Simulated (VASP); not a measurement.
## BPO4: NMR shieldings

What are the shielding tensors of BPO4? The cell has space group I-4. The start is a cell from a database of measured crystal structures.

Main program and level: VASP 6.6.1; LDA; plane waves and PAW (P, O, B), in the first sound run; inputs show where later runs differ.

The database entry behind the starting cell is an old determination (1934), so it need not match the best structure at ambient conditions.

### Step 1. The starting structure

It takes space group I-4 (No. 82, tetragonal). Conventional cell: a = 4.332 Å, b = 4.332 Å, c = 6.640 Å, α = 90.00°, β = 90.00°, γ = 90.00°. P has 4 O at 1.54 Å nearest. Nearest to O lie 1 B at 1.44 Å and 1 P at 1.54 Å. B has 4 O at 1.44 Å nearest. Farther neighbours and most contacts between anions are not listed.

### Step 2. Ground state

A ground-state run shows first whether the cell has a gap, which the next steps need; its size sets how fine their mesh has to be.

INCAR reads:

```
SYSTEM = BPO4
PREC = Accurate
ENCUT = 520
EDIFF = 1E-07
NELM = 100
ISMEAR = 0
SIGMA = 0.01
LREAL = .FALSE.
ALGO = Normal
GGA = CA
NBANDS = 22
LORBIT = 11
LWAVE = .FALSE.
LCHARG = .FALSE.
KPAR = 2
```

POSCAR reads:

```
BPO4
1.0
   -2.1660000000      2.1660000000      3.3200000000
    2.1660000000     -2.1660000000      3.3200000000
    2.1660000000      2.1660000000     -3.3200000000
P O B
1 4 1
Direct
    0.0000000000      0.0000000000      0.0000000000
    0.0070000000      0.6090000000      0.8780000000
    0.8710000000      0.9930000000      0.6020000000
    0.7310000000      0.1290000000      0.1220000000
    0.3910000000      0.2690000000      0.3980000000
    0.7500000000      0.2500000000      0.5000000000
```

KPOINTS reads:

```
Automatic mesh
0
Gamma
6 6 6
0 0 0
```

Potentials, in the order of the species: P, O and B (PBE family, release 64).

The run is started by

```
> mpirun -np 2 vasp_std
```

Output:

```text
[banner, memory and clock lines left out]
running    2 mpi-ranks, on    1 nodes
 distrk:  each k-point on    1 cores,    2 groups
 distr:  one band on    1 cores,    1 groups

 POSCAR found type information on POSCAR P O B
 POSCAR found :  3 types and       6 ions
|                                                                             |
|               ----> ADVICE to this user running VASP <----                  |
|                                                                             |
|     You enforced a specific xc type in the INCAR file but a different       |
|     [... a line on the potential file left out ...]
|     I HOPE YOU KNOW WHAT YOU ARE DOING!                                     |
|                                                                             |

 LDA part: xc-table for (Slater(with rela. corr.)+CA(PZ))
 , standard interpolation
 POSCAR, INCAR and KPOINTS ok, starting setup
 FFT: planning ... GRIDC
 FFT: planning ... GRID_SOFT
 FFT: planning ... GRID
 WAVECAR not read
 entering main loop
       N       E                     dE             d eps       ncg     rms          rms(c)
DAV:   1     0.171005142026E+03    0.17101E+03   -0.17588E+04  1584   0.136E+03
DAV:   2    -0.459773082168E+02   -0.21698E+03   -0.20920E+03  2152   0.312E+02
DAV:   3    -0.551420957363E+02   -0.91648E+01   -0.91297E+01  2010   0.671E+01
DAV:   4    -0.552279526043E+02   -0.85857E-01   -0.85827E-01  1944   0.727E+00
DAV:   5    -0.552291634899E+02   -0.12109E-02   -0.12108E-02  2016   0.853E-01    0.212E+01
DAV:   6    -0.506369935123E+02    0.45922E+01   -0.14912E+01  1938   0.269E+01    0.968E+00
DAV:   7    -0.505674864198E+02    0.69507E-01   -0.59983E-01  2010   0.527E+00    0.366E+00
DAV:   8    -0.505270405450E+02    0.40446E-01   -0.37827E-02  1980   0.160E+00    0.856E-01
DAV:   9    -0.505239134991E+02    0.31270E-02   -0.47611E-03  2010   0.523E-01    0.155E-01
DAV:  10    -0.505239805746E+02   -0.67076E-04   -0.27278E-04  1938   0.111E-01    0.933E-02
DAV:  11    -0.505239916659E+02   -0.11091E-04   -0.16604E-05  1998   0.320E-02    0.325E-02
DAV:  12    -0.505239940878E+02   -0.24219E-05   -0.42591E-06  1890   0.160E-02    0.223E-03
DAV:  13    -0.505239941901E+02   -0.10232E-06   -0.42220E-07  1772   0.485E-03    0.955E-04
DAV:  14    -0.505239941865E+02    0.36653E-08   -0.35586E-08  1320   0.145E-03
   1 F= -.50523994E+02 E0= -.50523994E+02  d E =-.577354E-14
```

Elapsed: 35 s, on 2 MPI ranks of AMD EPYC 7R43, shared host; peak memory 0.31 GiB; 69 s of CPU time.

Lines that name or quote the potential files are left out of all logs, and their timing lines are given in words.

From OUTCAR (step 2):

```text
ion  position               nearest neighbor table
   1  0.000  0.000  0.000-   2 1.54   4 1.54   5 1.54   3 1.54
   2  0.007  0.609  0.878-   6 1.44   1 1.54
   3  0.871  0.993  0.602-   6 1.44   1 1.54
   4  0.731  0.129  0.122-   6 1.44   1 1.54
   5  0.391  0.269  0.398-   6 1.44   1 1.54
   6  0.750  0.250  0.500-   3 1.44   2 1.44   4 1.44   5 1.44

  LATTYP: Found a body centered tetragonal cell.
 ALAT       =     4.3320000000
 C/A-ratio  =     1.5327793167

 Subroutine GETGRP returns: Found  4 space group operations
 (whereof  4 operations were pure point group operations)

The static configuration has the point symmetry S_4 .

 Found     36 irreducible k-points:

   k-points           NKPTS =     36   k-points in BZ     NKDIM =     36   number of bands    NBANDS=     22

   dimension x,y,z NGX =    36 NGY =   36 NGZ =   36
   dimension x,y,z NGXF=    72 NGYF=   72 NGZF=   72

   ENCUT  =  520.0 eV  38.22 Ry    6.18 a.u.   8.40  8.40  8.40*2*pi/ulx,y,z

   NELECT =      32.0000    total number of electrons

 k-points in reciprocal lattice and weights: Automatic mesh
   0.00000000  0.00000000  0.00000000       0.005
   0.16666667 -0.00000000  0.00000000       0.037
   0.33333333 -0.00000000  0.00000000       0.037
   0.50000000  0.00000000  0.00000000       0.019
   0.16666667  0.16666667  0.00000000       0.037
   0.33333333  0.16666667  0.00000000       0.037
  -0.16666667 -0.33333333 -0.00000000       0.037
   0.50000000  0.16666667  0.00000000       0.037
  -0.16666667  0.50000000  0.00000000       0.037
[...]
-0.33333333 -0.33333333  0.33333333       0.009
   0.50000000  0.50000000  0.50000000       0.005

 average (electrostatic) potential at core
       1 -87.8110       2 -72.7750       3 -72.7750       4 -72.7750       5 -72.7750
       6 -30.6819

 E-fermi :   0.6111

 k-point     1 :       0.0000    0.0000    0.0000
  band No.  band energies     occupation
    ...
     12      -0.6857      2.00000
     13      -0.6857      2.00000
     14      -0.5055      2.00000
     15       0.3428      2.00000
     16       0.3428      2.00000
     17       7.8043      0.00000
     18       8.7983      0.00000
     19      10.9392      0.00000
     20      10.9392      0.00000
     21      12.1776      0.00000
    ...

 k-point     2 :       0.1667   -0.0000    0.0000
  band No.  band energies     occupation
    ...
     12      -0.9534      2.00000
     13      -0.6531      2.00000
     14      -0.5911      2.00000
     15       0.2898      2.00000
     16       0.4051      2.00000
     17       8.2736      0.00000
     18       9.1143      0.00000
     19      10.6372      0.00000
     20      10.9059      0.00000
     21      12.1337      0.00000
    ...

 k-point     3 :       0.3333   -0.0000    0.0000
  band No.  band energies     occupation
    ...
     12      -1.1637      2.00000
     13      -0.7479      2.00000
     14      -0.3539      2.00000
     15       0.1953      2.00000
     16       0.5034      2.00000
     17       9.0533      0.00000
     18       9.8095      0.00000
     19      10.3278      0.00000
     20      10.9142      0.00000
     21      12.1281      0.00000
    ...

  Total        0.0576834      0.0576834     -0.1625831      0.0000000      0.0000000      0.0000000
  in kB        1.4833584      1.4833584     -4.1809128      0.0000001      0.0000000      0.0000000
  external PRESSURE =      -0.4047320 kB  Pullay stress =       0.0000000 kB

  energy-cutoff  :      520.00
  volume of cell :       62.30
      direct lattice vectors                 reciprocal lattice vectors
    -2.166000000  2.166000000  3.320000000     0.000000000  0.230840259  0.150602410
     2.166000000 -2.166000000  3.320000000     0.230840259  0.000000000  0.150602410
     2.166000000  2.166000000 -3.320000000     0.230840259  0.230840259  0.000000000

 POSITION                                       TOTAL-FORCE (eV/Angst)
 -----------------------------------------------------------------------------------
      0.00000      0.00000      0.00000         0.000000     -0.000000     -0.000000
      3.20568      0.59782     -0.86984         0.846723      0.080932      0.967598
      1.56818      1.03968      4.18984        -0.080932      0.846723     -0.967598
     -1.03968      1.56818      2.45016        -0.846723     -0.080932      0.967598
      0.59782      1.12632      0.86984         0.080932     -0.846723     -0.967598
      0.00000      2.16600      1.66000         0.000000     -0.000000     -0.000000
 -----------------------------------------------------------------------------------
    total drift:                               -0.000001     -0.000001     -0.000001

  FREE ENERGIE OF THE ION-ELECTRON SYSTEM (eV)
  ---------------------------------------------------
  free  energy   TOTEN  =       -50.5239941865 eV

  energy  without entropy=      -50.5239941865  energy(sigma->0) =      -50.52399419

 total charge
# of ion       s       p       d       tot
------------------------------------------
    1        0.896   1.497   0.000   2.393
    2        1.546   3.685   0.000   5.231
    3        1.546   3.685   0.000   5.231
    4        1.546   3.685   0.000   5.231
    5        1.546   3.685   0.000   5.231
    6        0.666   1.412   0.000   2.078
--------------------------------------------------
tot          7.748  17.647   0.000  25.395

[... 3 further parts left out ...]
```

The gap is read on the k-mesh alone, so it is an upper bound where the band edges lie off the mesh. The PAW data sets were made with PBE, though LDA sets exist; this is a small mismatch.

Numbers from this step:

```
free energy (TOTEN)            : -50.5240 eV
Fermi energy                   : 0.6111 eV
pressure                       : -0.04047 GPa
gap on the k-mesh              : 7.241 eV
least direct gap on the k-mesh : 7.461 eV
```

The cell has a gap of 7.24 eV on this mesh. Forces of up to 1.3 eV/Å remain in these settings, with PBE data sets under LDA.

[end of part 1 of 3]

[Lines on the potential files, build, host, timing and source positions are cut from VASP's logs without a mark.]

[Logs are printed without paths, hosts, clocks, repeated set-up lines and the standing remarks that a program may print on its own settings, such as how far it seeks lower states.]

[Hosts, paths, dates, database ids (printed as entryN), source tags and the programs' standing remarks are cut or masked in the printed files.]
